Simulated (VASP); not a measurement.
# RbBH4 (F-43m) in VASP: further runs

The runs below take RbBH4 through single point, relaxation of volume and atoms at fixed shape, with PBEsol.

All numbers are computed with VASP 6.6.1; they aren't measurements. Logs are shortened: lines on timing, memory, paths and dates and some standing lists are left out, and cuts for length are marked.

## (1) The cell of the first run

Symmetry: F-43m, No. 216, cubic system. Conventional cell: a = 6.853 Å, b = 6.853 Å, c = 6.853 Å, α = 90.00°, β = 90.00°, γ = 90.00°. Rb (site symmetry -43m) has 12 H at 2.90 Å and 6 B at 3.43 Å within 3.8 Å. Within 1.7 Å of B (site symmetry -43m) lie 4 H at 1.23 Å. H (site symmetry 3m) has 1 B at 1.23 Å within 1.7 Å.

## (2) Single point, PBEsol

INCAR

```
SYSTEM = RbBH4
PREC = Accurate
ENCUT = 500
EDIFF = 1E-6
ISMEAR = 0
SIGMA = 0.01
LREAL = .FALSE.
LASPH = .TRUE.
NELM = 120
ALGO = Normal
ISIF = 2
LWAVE = .FALSE.
LCHARG = .FALSE.
GGA = PS
NBANDS = 17
GGA_COMPAT = .FALSE.
```

KPOINTS

```
regular mesh
0
G
  5 5 5
  0 0 0
```

POSCAR

```
RbBH4
1.0
    0.0000000000      3.4265875979      3.4265875979
    3.4265875979      0.0000000000      3.4265875979
    3.4265875979      3.4265875979      0.0000000000
Rb B H
1 1 4
Direct
    0.0000000000      0.0000000000      0.0000000000
    0.5000000000      0.5000000000      0.5000000000
    0.6039611727      0.6039611727      0.6039611727
    0.1881164818      0.6039611727      0.6039611727
    0.6039611727      0.6039611727      0.1881164818
    0.6039611727      0.1881164818      0.6039611727
```

Potentials or basis: VASP PAW PBE potentials, release 64 (Rb_sv, B, H).

The run is started by

```bash
cat potpaw_PBE.64/Rb_sv/POTCAR potpaw_PBE.64/B/POTCAR potpaw_PBE.64/H/POTCAR > POTCAR
mpirun -np 1 vasp_std > vasp.out
```

OUTCAR:

```text
SYSTEM = RbBH4
   PREC = Accurate
   ENCUT = 500
   EDIFF = 1E-6
   ISMEAR = 0
   LREAL = .FALSE.
   LASPH = .TRUE.
   NELM = 120
   ISIF = 2
   GGA = PS

 ion  position               nearest neighbor table
   1  0.000  0.000  0.000-   5 2.90   6 2.90   4 2.90   5 2.90   4 2.90   6 2.90   3 2.90   3 2.90
                             3 2.90   4 2.90   5 2.90   6 2.90   2 3.43   2 3.43   2 3.43   2 3.43
   2  0.500  0.500  0.500-   3 1.23   4 1.23   5 1.23   6 1.23   1 3.43   1 3.43   1 3.43   1 3.43
                             1 3.43   1 3.43
   3  0.604  0.604  0.604-   2 1.23   1 2.90   1 2.90   1 2.90
   4  0.188  0.604  0.604-   2 1.23   1 2.90   1 2.90   1 2.90
   5  0.604  0.604  0.188-   2 1.23   1 2.90   1 2.90   1 2.90
   6  0.604  0.188  0.604-   2 1.23   1 2.90   1 2.90   1 2.90

  LATTYP: Found a face centered cubic cell.
 ALAT       =     6.8531751958

  Lattice vectors:

 A1 = (   0.0000000000,   3.4265875979,   3.4265875979)
 A2 = (   3.4265875979,   0.0000000000,   3.4265875979)
 A3 = (   3.4265875979,   3.4265875979,   0.0000000000)

Analysis of symmetry for initial positions (statically):
=====================================================================
 Subroutine PRICEL returns:
 Original cell was already a primitive cell.

 Routine SETGRP: Setting up the symmetry group for a
 face centered cubic supercell.

 Subroutine GETGRP returns: Found 24 space group operations
 (whereof 24 operations were pure point group operations)
 out of a pool of 48 trial point group operations.

The static configuration has the point symmetry T_d .

Analysis of symmetry for dynamics (positions and initial velocities):
=====================================================================
 Subroutine PRICEL returns:
 Original cell was already a primitive cell.

 Routine SETGRP: Setting up the symmetry group for a
 face centered cubic supercell.

 Subroutine GETGRP returns: Found 24 space group operations
 (whereof 24 operations were pure point group operations)
 out of a pool of 48 trial point group operations.

The dynamic configuration has the point symmetry T_d .

 Subroutine INISYM returns: Found 24 space group operations
 (whereof 24 operations are pure point group operations),
 and found     1 'primitive' translations

----------------------------------------------------------------------------------------

                                     Primitive cell

  volume of cell :      80.4666

  direct lattice vectors                    reciprocal lattice vectors
     0.000000000  3.426587598  3.426587598    -0.145917764  0.145917764  0.145917764
     3.426587598  0.000000000  3.426587598     0.145917764 -0.145917764  0.145917764
     3.426587598  3.426587598  0.000000000     0.145917764  0.145917764 -0.145917764

  length of vectors
     4.845926654  4.845926654  4.845926654     0.252736981  0.252736981  0.252736981

  position of ions in fractional coordinates (direct lattice)
     0.000000000  0.000000000  0.000000000
     0.500000000  0.500000000  0.500000000
     0.603961173  0.603961173  0.603961173
     0.188116482  0.603961173  0.603961173
     0.603961173  0.603961173  0.188116482
     0.603961173  0.188116482  0.603961173

  ion indices of the primitive-cell ions
   primitive index   ion index
                 1           1
                 2           2
                 3           3
                 4           4
                 5           5
                 6           6

----------------------------------------------------------------------------------------

 KPOINTS: regular mesh

Automatic generation of k-mesh.
 Grid dimensions read from file:
 generate k-points for:    5    5    5

 Generating k-lattice:

  Cartesian coordinates                     Fractional coordinates (reciprocal lattice)
    -0.029183553  0.029183553  0.029183553     0.200000000  0.000000000  0.000000000
     0.029183553 -0.029183553  0.029183553     0.000000000  0.200000000  0.000000000
     0.029183553  0.029183553 -0.029183553     0.000000000  0.000000000  0.200000000

  Length of vectors
     0.050547396  0.050547396  0.050547396

  Shift w.r.t. Gamma in fractional coordinates (k-lattice)
     0.000000000  0.000000000  0.000000000

 Subroutine IBZKPT returns following result:
 ===========================================

 Found     10 irreducible k-points:

 Following reciprocal coordinates:
            Coordinates               Weight
  0.000000  0.000000  0.000000      1.000000
  0.200000  0.000000  0.000000      8.000000
  0.400000  0.000000  0.000000      8.000000
  0.200000  0.200000  0.000000      6.000000
  0.400000  0.200000  0.000000     24.000000
 -0.400000  0.200000  0.000000     24.000000
 -0.200000  0.200000  0.000000     12.000000
  0.400000  0.400000  0.000000      6.000000
 -0.400000  0.400000  0.000000     12.000000
 -0.400000  0.400000  0.200000     24.000000
   k-points           NKPTS =     10   k-points in BZ     NKDIM =     10   number of bands    NBANDS=     17
   number of dos      NEDOS =    301   number of ions     NIONS =      6
   total plane-waves  NPLWV =  46656
   dimension x,y,z NGX =    36 NGY =   36 NGZ =   36
   dimension x,y,z NGXF=    72 NGYF=   72 NGZF=   72
   ions per type =               1   1   4
   NGX,Y,Z   is equivalent  to a cutoff of  12.35, 12.35, 12.35 a.u.
   NGXF,Y,Z  is equivalent  to a cutoff of  24.70, 24.70, 24.70 a.u.
 SYSTEM =  RbBH4
   PREC   = accura    normal or accurate (medium, high low for compatibility)
   ISTART =      0    job   : 0-new  1-cont  2-samecut
   ICHARG =      2    charge: 1-file 2-atom 10-const
   ISPIN  =      1    spin polarized calculation?
   LNONCOLLINEAR =      F non collinear calculations
   LSORBIT =      F    spin-orbit coupling
   LASPH  =      T    aspherical Exc in radial PAW
   ENCUT  =  500.0 eV  36.75 Ry    6.06 a.u.   8.84  8.84  8.84*2*pi/ulx,y,z
   NELM   =    120;   NELMIN=  2; NELMDL= -5     # of ELM steps
   EDIFF  = 0.1E-05   stopping-criterion for ELM
   LREAL  =      F    real-space projection
   EDIFFG = 0.1E-04   stopping-criterion for IOM
   NSW    =      0    number of steps for IOM
   IBRION =     -1    ionic relax: 0-MD 1-quasi-New 2-CG
   NFREE  =      0    steps in history (QN), initial steepest desc. (CG)
   ISIF   =      2    stress and relaxation
   ISYM   =      2    0-nonsym 1-usesym 2-fastsym
   POTIM  = 0.5000    time-step for ionic-motion
   TEBEG  =    0.0;   TEEND  =   0.0 temperature during run
   PSTRESS=    0.0 pullay stress
   NELECT =      16.0000    total number of electrons
   NUPDOWN=      -1.0000    fix difference up-down
   EMIN   =  10.00;   EMAX   =-10.00  energy-range for DOS
   EFERMI =   0.00;   METHOD = LEGACY
   ISMEAR =     0;   SIGMA  =   0.01  broadening in eV -4-tet -1-fermi 0-gaus
   EFERMI_NEDOS =   21; number of points for ismear=-14 and -15
   IALGO  =     38    algorithm
   IMIX   =      4    mixing-type and parameters
     AMIX     =   0.40;   BMIX     =  1.00
     AMIX_MAG =   1.60;   BMIX_MAG =  1.00
  volume/ion in A,a.u.               =      13.41        90.50
  Fermi-wavevector in a.u.,A,eV,Ry     =   0.955527  1.805684 12.422554  0.913032
  Thomas-Fermi vector in A             =   2.084373
   LORBIT       =      0    0 simple, 1 ext, 2 COOP (PROOUT), +10 PAW based schemes
   GGA     = PS    functional components
   LHFCALC =     F    Hartree Fock is set to
   AEXX    =    0.0000 exact exchange contribution
   IVDW    =     0    specifies the selected vdW correction
   LEPSILON=     F    determine dielectric tensor
   LRPA    =     F    only Hartree local field effects (RPA)
 non-spin polarized calculation
 Gauss-broadening in eV      SIGMA  =   0.01
  energy-cutoff  :      500.00
  volume of cell :       80.47
 maximum number of plane-waves:      2085
   NGX = 17   NGY = 17   NGZ = 17

 number of electron      15.9999998 magnetization

 Free energy of the ion-electron system (eV)
  ---------------------------------------------------
  ext. energy  EPLUGINS =         0.00000000
  ---------------------------------------------------
  free energy    TOTEN  =       -23.48188899 eV

  energy without entropy =      -23.48188899  energy(sigma->0) =      -23.48188899

 E-fermi :  -3.2832     XC(G=0):  -7.5182

 val. band max:       -3.3342040764   @ k =   0.0000   0.0000   0.0000
 cond. band min:       2.5626430706   @ k =   0.4000   0.4000   0.0000
 fundamental gap:      5.8968471470
 Fermi energy:        -3.2832252169

 k-point     1 :       0.0000    0.0000    0.0000
  band No.  band energies     occupation
      1     -26.9131      2.00000
      2     -11.0011      2.00000
      3     -11.0011      2.00000
      4     -11.0011      2.00000
      5      -9.0766      2.00000
      6      -3.3342      2.00000
[... 9 lines left out ...]
     16      11.4783      0.00000
     17      11.4783      0.00000

 k-point     2 :       0.2000    0.0000    0.0000
  band No.  band energies     occupation
      1     -26.9099      2.00000
      2     -11.1695      2.00000
      3     -11.0056      2.00000
      4     -11.0056      2.00000
      5      -8.7838      2.00000
      6      -3.7544      2.00000
[... 9 lines left out ...]
     16       9.7311      0.00000
     17      10.4000      0.00000

 k-point     3 :       0.4000    0.0000    0.0000
  band No.  band energies     occupation
      1     -26.9046      2.00000
      2     -11.3845      2.00000
      3     -11.0130      2.00000
      4     -11.0130      2.00000
      5      -8.3290      2.00000
      6      -4.3973      2.00000
[... 9 lines left out ...]
     16       8.7870      0.00000
     17       8.7870      0.00000

 k-point     4 :       0.2000    0.2000    0.0000
  band No.  band energies     occupation
      1     -26.9088      2.00000
      2     -11.1498      2.00000
      3     -11.0304      2.00000
      4     -11.0304      2.00000
      5      -8.7626      2.00000
      6      -3.8830      2.00000
[... 9 lines left out ...]
     16       9.8001      0.00000
     17       9.8003      0.00000

 k-point     5 :       0.4000    0.2000    0.0000
  band No.  band energies     occupation
      1     -26.9042      2.00000
      2     -11.2845      2.00000
      3     -11.0518      2.00000
      4     -11.0444      2.00000
      5      -8.4974      2.00000
      6      -4.2083      2.00000
[... 9 lines left out ...]
     16       8.3934      0.00000
     17       9.5298      0.00000

 k-point     6 :      -0.4000    0.2000    0.0000
  band No.  band energies     occupation
      1     -26.9025      2.00000
      2     -11.3393      2.00000
      3     -11.0866      2.00000
      4     -11.0284      2.00000
      5      -8.3455      2.00000
      6      -4.3540      2.00000
[... 9 lines left out ...]
     16       8.6827      0.00000
     17       9.1300      0.00000

 k-point     7 :      -0.2000    0.2000    0.0000
  band No.  band energies     occupation
      1     -26.9060      2.00000
      2     -11.2705      2.00000
      3     -11.0662      2.00000
      4     -11.0043      2.00000
      5      -8.5182      2.00000
      6      -4.1374      2.00000
[... 9 lines left out ...]
     16       9.6009      0.00000
     17      10.0477      0.00000

 k-point     8 :       0.4000    0.4000    0.0000
  band No.  band energies     occupation
      1     -26.9019      2.00000
      2     -11.2298      2.00000
      3     -11.0786      2.00000
      4     -11.0786      2.00000
      5      -8.6346      2.00000
      6      -4.1488      2.00000
[... 9 lines left out ...]
     16       8.3329      0.00000
     17       8.3329      0.00000

 k-point     9 :      -0.4000    0.4000    0.0000
  band No.  band energies     occupation
      1     -26.9008      2.00000
      2     -11.2070      2.00000
      3     -11.1632      2.00000
      4     -11.0689      2.00000
      5      -8.5411      2.00000
      6      -4.1470      2.00000
[... 9 lines left out ...]
     16       9.0723      0.00000
     17       9.2433      0.00000

 k-point    10 :      -0.4000    0.4000    0.2000
  band No.  band energies     occupation
      1     -26.9014      2.00000
      2     -11.2463      2.00000
      3     -11.1246      2.00000
      4     -11.0785      2.00000
      5      -8.4621      2.00000
      6      -4.1931      2.00000
[... 9 lines left out ...]
     16       8.7446      0.00000
     17       8.9795      0.00000

------------------------ aborting loop because EDIFF is reached ----------------------------------------

  FORCE on cell =-STRESS in cart. coord.  units (eV):
  Direction    XX          YY          ZZ          XY          YZ          ZX
  --------------------------------------------------------------------------------------
  -------------------------------------------------------------------------------------
  Total       -0.0159050     -0.0159050     -0.0159050      0.0000000     -0.0000000      0.0000000
  in kB       -0.3166852     -0.3166852     -0.3166852      0.0000000     -0.0000000      0.0000000
  external PRESSURE =      -0.3166852 kB  Pullay stress =       0.0000000 kB

 VOLUME and BASIS-vectors are now :
 -----------------------------------------------------------------------------
  energy-cutoff  :      500.00
  volume of cell :       80.47
      direct lattice vectors                 reciprocal lattice vectors
     0.000000000  3.426587598  3.426587598    -0.145917764  0.145917764  0.145917764
     3.426587598  0.000000000  3.426587598     0.145917764 -0.145917764  0.145917764
     3.426587598  3.426587598  0.000000000     0.145917764  0.145917764 -0.145917764

 POSITION                                       TOTAL-FORCE (eV/Angst)
 -----------------------------------------------------------------------------------
      0.00000      0.00000      0.00000        -0.000000     -0.000000     -0.000000
      3.42659      3.42659      3.42659        -0.000000     -0.000000     -0.000000
      4.13905      4.13905      4.13905         0.013486      0.013486      0.013486
      4.13905      2.71412      2.71412         0.013486     -0.013486     -0.013486
      2.71412      2.71412      4.13905        -0.013486     -0.013486      0.013486
      2.71412      4.13905      2.71412        -0.013486      0.013486     -0.013486
 -----------------------------------------------------------------------------------
    total drift:                               -0.000000     -0.000000     -0.000000

  FREE ENERGIE OF THE ION-ELECTRON SYSTEM (eV)
  ---------------------------------------------------
  free  energy   TOTEN  =       -23.4818889942 eV

  energy  without entropy=      -23.4818889942  energy(sigma->0) =      -23.48188899
```

It took 34 s on 1 thread of AMD EPYC 7R43 (Zen 3), shared host; peak memory 0.17 GiB.

Results:

```
Free energy            : -23.4819 eV
Pressure               : 0.0 GPa
Largest force          : 0.023 eV/Å
Band gap on the k mesh : 5.90 eV (least direct gap 6.00 eV)
```

Forces in eV/Å, atoms in the order of the input:
```
Rb   0.000  0.000  0.000
B    0.000  0.000  0.000
H    0.013  0.013  0.013
H    0.013 -0.013 -0.013
H   -0.013 -0.013  0.013
H   -0.013  0.013 -0.013
```

Caveat: the PAW data sets were made with another functional, which shifts forces and pressure a little; an odd mesh through Γ misses points on the zone boundary, where band edges can lie.

[end of part 1 of 2]
